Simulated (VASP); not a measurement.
# KCdF3 (R-3m) in VASP: a series of runs

Runs on KCdF3. Level: PBEsol. Tasks: single point.

Everything below comes from runs of VASP 6.6.1. Logs are shortened: lines on timing, memory, paths and dates and some standing lists are left out, and cuts for length are marked.

## 1. The cell of the first run

The structure is trigonal, space group R-3m (No. 166). The conventional cell has a = 6.947 Å, b = 6.947 Å, c = 6.041 Å, α = 90.00°, β = 90.00°, γ = 120.00°. K (site symmetry -3m) has 12 F at 2.84 to 3.47 Å and 2 Cd at 3.02 Å within 3.7 Å. Within 3.1 Å of Cd (site symmetry -3m) lie 6 F at 2.24 Å and 2 K at 3.02 Å. Within 3.0 Å of F (site symmetry 2/m) lie 2 Cd at 2.24 Å and 2 K at 2.84 Å and 4 F at 2.84 Å.

## 2. Single point, PBEsol

INCAR reads:

```
SYSTEM = KCdF3
PREC = Accurate
ENCUT = 520
EDIFF = 1E-6
ISMEAR = 0
SIGMA = 0.05
LREAL = .False.
LASPH = .True.
NELM = 100
ALGO = Normal
ISIF = 2
LWAVE = .False.
LCHARG = .False.
GGA = PS
NBANDS = 29
```

KPOINTS reads:

```
Automatic mesh
0
Gamma
  6 6 6
  0 0 0
```

POSCAR reads:

```
KCdF3
1.0
    4.4372079495     -0.4748303710     -0.4748303710
   -0.4748303710      4.4372079495     -0.4748303710
   -0.4748303710     -0.4748303710      4.4372079495
K Cd F
1 1 3
Direct
    0.0000000000      0.0000000000      0.0000000000
    0.5000000000      0.5000000000      0.5000000000
    0.0000000000      0.5000000000      0.5000000000
    0.5000000000      0.0000000000      0.5000000000
    0.5000000000      0.5000000000      0.0000000000
```

Potentials or basis: VASP PAW PBE potentials, release 64 (K_sv, Cd, F).

Launch:

```bash
$ cat potpaw_PBE.64/K_sv/POTCAR potpaw_PBE.64/Cd/POTCAR potpaw_PBE.64/F/POTCAR > POTCAR
$ mpirun -np 1 vasp_std > vasp.out
```

OUTCAR:

```text
SYSTEM = KCdF3
   PREC = Accurate
   ENCUT = 520
   EDIFF = 1E-6
   ISMEAR = 0
   LREAL = .False.
   LASPH = .True.
   NELM = 100
   ISIF = 2
   GGA = PS

 ion  position               nearest neighbor table
   1  0.000  0.000  0.000-   3 2.84   4 2.84   3 2.84   4 2.84   5 2.84   5 2.84   2 3.02   2 3.02

   2  0.500  0.500  0.500-   3 2.24   4 2.24   5 2.24   5 2.24   4 2.24   3 2.24   1 3.02   1 3.02

   3  0.000  0.500  0.500-   2 2.24   2 2.24   1 2.84   1 2.84
   4  0.500  0.000  0.500-   2 2.24   2 2.24   1 2.84   1 2.84
   5  0.500  0.500  0.000-   2 2.24   2 2.24   1 2.84   1 2.84

  LATTYP: Found a trigonal (rhomboedric) cell.
 ALAT       =     4.4877324062
 COS(alpha) =    -0.1980352222

  Lattice vectors:

 A1 = (   4.4372079495,  -0.4748303710,  -0.4748303710)
 A2 = (  -0.4748303710,   4.4372079495,  -0.4748303710)
 A3 = (  -0.4748303710,  -0.4748303710,   4.4372079495)

Analysis of symmetry for initial positions (statically):
=====================================================================
 Subroutine PRICEL returns:
 Original cell was already a primitive cell.

 Routine SETGRP: Setting up the symmetry group for a
 trigonal (rhombohedral) supercell.

 Subroutine GETGRP returns: Found 12 space group operations
 (whereof 12 operations were pure point group operations)
 out of a pool of 12 trial point group operations.

The static configuration has the point symmetry D_3d.

Analysis of symmetry for dynamics (positions and initial velocities):
=====================================================================
 Subroutine PRICEL returns:
 Original cell was already a primitive cell.

 Routine SETGRP: Setting up the symmetry group for a
 trigonal (rhombohedral) supercell.

 Subroutine GETGRP returns: Found 12 space group operations
 (whereof 12 operations were pure point group operations)
 out of a pool of 12 trial point group operations.

The dynamic configuration has the point symmetry D_3d.

 Subroutine INISYM returns: Found 12 space group operations
 (whereof 12 operations are pure point group operations),
 and found     1 'primitive' translations

----------------------------------------------------------------------------------------

                                     Primitive cell
[... 96 lines left out ...]
   NELM   =    100;   NELMIN=  2; NELMDL= -5     # of ELM steps
   EDIFF  = 0.1E-05   stopping-criterion for ELM
   LREAL  =      F    real-space projection
   EDIFFG = 0.1E-04   stopping-criterion for IOM
   NSW    =      0    number of steps for IOM
   IBRION =     -1    ionic relax: 0-MD 1-quasi-New 2-CG
   NFREE  =      0    steps in history (QN), initial steepest desc. (CG)
   ISIF   =      2    stress and relaxation
   ISYM   =      2    0-nonsym 1-usesym 2-fastsym
   POTIM  = 0.5000    time-step for ionic-motion
   TEBEG  =    0.0;   TEEND  =   0.0 temperature during run
   PSTRESS=    0.0 pullay stress
   NELECT =      42.0000    total number of electrons
   NUPDOWN=      -1.0000    fix difference up-down
   EMIN   =  10.00;   EMAX   =-10.00  energy-range for DOS
   EFERMI =   0.00;   METHOD = LEGACY
   ISMEAR =     0;   SIGMA  =   0.05  broadening in eV -4-tet -1-fermi 0-gaus
   EFERMI_NEDOS =   21; number of points for ismear=-14 and -15
   IALGO  =     38    algorithm
   IMIX   =      4    mixing-type and parameters
     AMIX     =   0.40;   BMIX     =  1.00
     AMIX_MAG =   1.60;   BMIX_MAG =  1.00
  volume/ion in A,a.u.               =      16.83       113.57
  Fermi-wavevector in a.u.,A,eV,Ry     =   1.298604  2.454006 22.944488  1.686372
  Thomas-Fermi vector in A             =   2.429922
   LORBIT       =      0    0 simple, 1 ext, 2 COOP (PROOUT), +10 PAW based schemes
   GGA     = PS    functional components
   LHFCALC =     F    Hartree Fock is set to
   AEXX    =    0.0000 exact exchange contribution
   IVDW    =     0    specifies the selected vdW correction
   LEPSILON=     F    determine dielectric tensor
   LRPA    =     F    only Hartree local field effects (RPA)
 non-spin polarized calculation
 Gauss-broadening in eV      SIGMA  =   0.05
  energy-cutoff  :      520.00
  volume of cell :       84.15
 maximum number of plane-waves:      2282
 NGX is ok and might be reduce to    36
   NGX = 17   NGY = 17   NGZ = 17

 number of electron      42.0000026 magnetization

 Free energy of the ion-electron system (eV)
  ---------------------------------------------------
  ext. energy  EPLUGINS =         0.00000000
  ---------------------------------------------------
  free energy    TOTEN  =       -19.44880762 eV

  energy without entropy =      -19.44880762  energy(sigma->0) =      -19.44880762

 E-fermi :  -1.6111     XC(G=0):  -9.2145

 val. band max:       -1.9214532198   @ k =   0.5000   0.5000   0.5000
 cond. band min:       0.7816652973   @ k =   0.0000   0.0000   0.0000
 fundamental gap:      2.7031185171
 Fermi energy:        -1.6111248638

 k-point     1 :       0.0000    0.0000    0.0000
  band No.  band energies     occupation
      1     -29.2189      2.00000
      2     -22.2967      2.00000
      3     -21.9196      2.00000
      4     -21.9196      2.00000
      5     -12.9978      2.00000
      6     -12.6935      2.00000
[... 757 lines left out ...]
     28       9.3503      0.00000
     29       9.4718      0.00000

 [... further k-points ...]

------------------------ aborting loop because EDIFF is reached ----------------------------------------

  FORCE on cell =-STRESS in cart. coord.  units (eV):
  Direction    XX          YY          ZZ          XY          YZ          ZX
  --------------------------------------------------------------------------------------
  -------------------------------------------------------------------------------------
  Total       -0.5944137     -0.5944137     -0.5944137      2.4165996      2.4165996      2.4165996
  in kB      -11.3176379    -11.3176379    -11.3176379     46.0120618     46.0120618     46.0120618
  external PRESSURE =     -11.3176379 kB  Pullay stress =       0.0000000 kB

 VOLUME and BASIS-vectors are now :
 -----------------------------------------------------------------------------
  energy-cutoff  :      520.00
  volume of cell :       84.15
      direct lattice vectors                 reciprocal lattice vectors
     4.437207950 -0.474830371 -0.474830371     0.231299139  0.027717665  0.027717665
    -0.474830371  4.437207950 -0.474830371     0.027717665  0.231299139  0.027717665
    -0.474830371 -0.474830371  4.437207950     0.027717665  0.027717665  0.231299139

 POSITION                                       TOTAL-FORCE (eV/Angst)
 -----------------------------------------------------------------------------------
      0.00000      0.00000      0.00000         0.000000     -0.000000      0.000000
      1.74377      1.74377      1.74377        -0.000000     -0.000000      0.000000
     -0.47483      1.98119      1.98119         0.000000      0.000000      0.000000
      1.98119     -0.47483      1.98119        -0.000000      0.000000     -0.000000
      1.98119      1.98119     -0.47483         0.000000     -0.000000      0.000000
 -----------------------------------------------------------------------------------
    total drift:                               -0.000000      0.000000      0.000000

  FREE ENERGIE OF THE ION-ELECTRON SYSTEM (eV)
  ---------------------------------------------------
  free  energy   TOTEN  =       -19.4488076194 eV

  energy  without entropy=      -19.4488076194  energy(sigma->0) =      -19.44880762
```

OSZICAR:

```text
N       E                     dE             d eps       ncg     rms          rms(c)
DAV:   1     0.351288856757E+03    0.35129E+03   -0.23062E+04  1856   0.143E+03
DAV:   2    -0.109711823163E+01   -0.35239E+03   -0.34012E+03  2174   0.382E+02
DAV:   3    -0.215069264530E+02   -0.20410E+02   -0.20323E+02  2228   0.938E+01
DAV:   4    -0.220188406804E+02   -0.51191E+00   -0.51104E+00  3071   0.115E+01
DAV:   5    -0.220207256338E+02   -0.18850E-02   -0.18849E-02  2168   0.756E-01    0.114E+01
DAV:   6    -0.194859742299E+02    0.25348E+01   -0.80838E+00  2504   0.373E+01    0.858E+00
DAV:   7    -0.195018241409E+02   -0.15850E-01   -0.12391E+00  2109   0.757E+00    0.540E+00
DAV:   8    -0.194762026627E+02    0.25621E-01   -0.43052E-01  2105   0.447E+00    0.124E+00
DAV:   9    -0.194474439969E+02    0.28759E-01   -0.10555E-01  2300   0.241E+00    0.221E-01
DAV:  10    -0.194484987454E+02   -0.10547E-02   -0.94129E-03  2120   0.726E-01    0.168E-01
DAV:  11    -0.194488402348E+02   -0.34149E-03   -0.42155E-04  2493   0.146E-01    0.123E-01
DAV:  12    -0.194487985493E+02    0.41686E-04   -0.70128E-04  1965   0.183E-01    0.283E-02
DAV:  13    -0.194488070670E+02   -0.85178E-05   -0.27785E-05  2243   0.441E-02    0.468E-03
DAV:  14    -0.194488076194E+02   -0.55234E-06   -0.13727E-06  1820   0.115E-02
   1 F= -.19448808E+02 E0= -.19448808E+02  d E =-.121525E-19
```

Wall time 66 s (1 thread of Intel Xeon Platinum 8488C (Sapphire Rapids), shared host); peak memory 0.25 GiB.

What came out:

| Property | Result |
| --- | --- |
| Free energy | -19.4488 eV |
| Pressure | -1.1 GPa |
| Band gap on the k mesh | 2.70 eV (least direct gap 3.44 eV) |

Caveat: the PAW data sets were made with another functional, which shifts forces and pressure a little. A k mesh can miss the band edges.

## 3. Single point, PBEsol

INCAR reads:

```
SYSTEM = KCdF3
ALGO = Normal ; EDIFF = 1E-6
ENCUT = 520 ; GGA = PS
ISIF = 2 ; ISMEAR = 0
LASPH = .TRUE. ; LCHARG = .TRUE.
LELF = .TRUE. ; LREAL = .FALSE.
LVHAR = .TRUE. ; LWAVE = .FALSE.
NBANDS = 29 ; NELM = 80
PREC = Accurate ; SIGMA = 0.05
```

KPOINTS reads:

```
k-points
0
G
  6 6 6
  0 0 0
```

POSCAR, as its differences from that of step 2:

```diff
@@ -2,5 +2,5 @@
 1.0
-    4.4372079495     -0.4748303710     -0.4748303710
-   -0.4748303710      4.4372079495     -0.4748303710
-   -0.4748303710     -0.4748303710      4.4372079495
+    4.4419597183      0.5340772682      0.5340772682
+    0.5340772682      4.4419597183      0.5340772682
+    0.5340772682      0.5340772682      4.4419597183
 K Cd F
```

Potentials or basis: VASP PAW PBE potentials, release 64 (K_sv, Cd, F).

Launch:

```bash
$ cat potpaw_PBE.64/K_sv/POTCAR potpaw_PBE.64/Cd/POTCAR potpaw_PBE.64/F/POTCAR > POTCAR
$ mpirun -np 1 vasp_std > vasp.out
```

Run time: 58 s. Hardware: 1 thread of Intel Xeon Platinum 8488C (Sapphire Rapids), shared host; peak memory 0.24 GiB.

Results (log left out):

```
Free energy            : -19.5577 eV
Pressure               : -1.3 GPa
Band gap on the k mesh : 2.60 eV (least direct gap 3.18 eV)
```

Stress tensor (GPa, compression positive):
```
-1.28 -3.85 -3.85
-3.85 -1.28 -3.85
-3.85 -3.85 -1.28
```

Levels at points of the mesh, in eV from the valence-band top:
| k point | band 19 | band 20 | band 21 | band 22 | band 23 | band 24 |
| --- | --- | --- | --- | --- | --- | --- |
| (0.00, 0.00, 0.00) | -0.92 | -0.58 | -0.58 | 2.60 | 8.61 | 8.61 |
| (0.50, 0.00, 0.00) | -1.23 | -1.13 | -0.67 | 5.04 | 6.62 | 8.20 |
| (0.50, 0.50, 0.00) | -1.29 | -0.73 | -0.02 | 6.16 | 7.84 | 8.41 |
| (0.50, 0.50, 0.50) | -0.70 | 0.00 | 0.00 | 7.29 | 7.38 | 7.38 |

Caveat: the PAW data sets were made with another functional, which shifts forces and pressure a little. A k mesh can miss the band edges.

## 4. Single point, PBEsol

INCAR reads:

```
SYSTEM = KCdF3
PREC = Accurate
ENCUT = 520
EDIFF = 1E-6
ISMEAR = 0
SIGMA = 0.05
LREAL = .False.
LASPH = .True.
NELM = 60
ALGO = Normal
ISIF = 2
LWAVE = .False.
LCHARG = .False.
GGA = PS
NBANDS = 29
```

KPOINTS reads:

```
regular mesh
0
Gamma
  6 6 6
  0 0 0
```

POSCAR, as its differences from that of step 3:

```diff
@@ -2,5 +2,5 @@
 1.0
-    4.4419597183      0.5340772682      0.5340772682
-    0.5340772682      4.4419597183      0.5340772682
-    0.5340772682      0.5340772682      4.4419597183
+    4.5028022274     -0.6927388042     -0.6927388042
+   -0.6927388042      4.5028022274     -0.6927388042
+   -0.6927388042     -0.6927388042      4.5028022274
 K Cd F
```

Potentials or basis: VASP PAW PBE potentials, release 64 (K_sv, Cd, F).

Launch:

```bash
$ cat potpaw_PBE.64/K_sv/POTCAR potpaw_PBE.64/Cd/POTCAR potpaw_PBE.64/F/POTCAR > POTCAR
$ mpirun -np 1 vasp_std > vasp.out
```

OUTCAR:

```text
SYSTEM = KCdF3
   PREC = Accurate
   ENCUT = 520
   EDIFF = 1E-6
   ISMEAR = 0
   LREAL = .False.
   LASPH = .True.
   NELM = 60
   ISIF = 2
   GGA = PS

 ion  position               nearest neighbor table
   1  0.000  0.000  0.000-   2 2.70   2 2.70   4 2.78   5 2.78   3 2.78   4 2.78   5 2.78   3 2.78

   2  0.500  0.500  0.500-   3 2.30   4 2.30   5 2.30   5 2.30   4 2.30   3 2.30   1 2.70   1 2.70

   3  0.000  0.500  0.500-   2 2.30   2 2.30   1 2.78   1 2.78
[... 975 lines left out ...]
  --------------------------------------------------------------------------------------
  -------------------------------------------------------------------------------------
  Total       -0.9588185     -0.9588185     -0.9588185      4.5577325      4.5577325      4.5577325
  in kB      -18.2559056    -18.2559056    -18.2559056     86.7792379     86.7792379     86.7792379
  external PRESSURE =     -18.2559056 kB  Pullay stress =       0.0000000 kB

 VOLUME and BASIS-vectors are now :
 -----------------------------------------------------------------------------
  energy-cutoff  :      520.00
  volume of cell :       84.15
      direct lattice vectors                 reciprocal lattice vectors
     4.502802227 -0.692738804 -0.692738804     0.235244456  0.042771719  0.042771719
    -0.692738804  4.502802227 -0.692738804     0.042771719  0.235244456  0.042771719
    -0.692738804 -0.692738804  4.502802227     0.042771719  0.042771719  0.235244456

 POSITION                                       TOTAL-FORCE (eV/Angst)
 -----------------------------------------------------------------------------------
      0.00000      0.00000      0.00000         0.000000      0.000000     -0.000000
      1.55866      1.55866      1.55866         0.000000     -0.000000      0.000000
     -0.69274      1.90503      1.90503         0.000000     -0.000000     -0.000000
      1.90503     -0.69274      1.90503         0.000000      0.000000     -0.000000
      1.90503      1.90503     -0.69274        -0.000000      0.000000     -0.000000
 -----------------------------------------------------------------------------------
    total drift:                               -0.000000      0.000000      0.000000

  FREE ENERGIE OF THE ION-ELECTRON SYSTEM (eV)
  ---------------------------------------------------
  free  energy   TOTEN  =       -18.2978103337 eV

  energy  without entropy=      -18.2978103337  energy(sigma->0) =      -18.29781033
```

Run time: 61 s. Hardware: 1 thread of Intel Xeon Platinum 8488C (Sapphire Rapids), shared host; peak memory 0.24 GiB.

Results:

```yaml
Free_energy: -18.2978 eV
Pressure: -1.8 GPa
Band_gap_on_the_k_mesh: 2.20 eV (least direct gap 2.38 eV)
```

Stress tensor (GPa, compression positive):
```
-1.83  8.68  8.68
 8.68 -1.83  8.68
 8.68  8.68 -1.83
```

Caveat: the PAW data sets were made with another functional, which shifts forces and pressure a little. A k mesh can miss the band edges.

(Continued in part 2 of 3.)
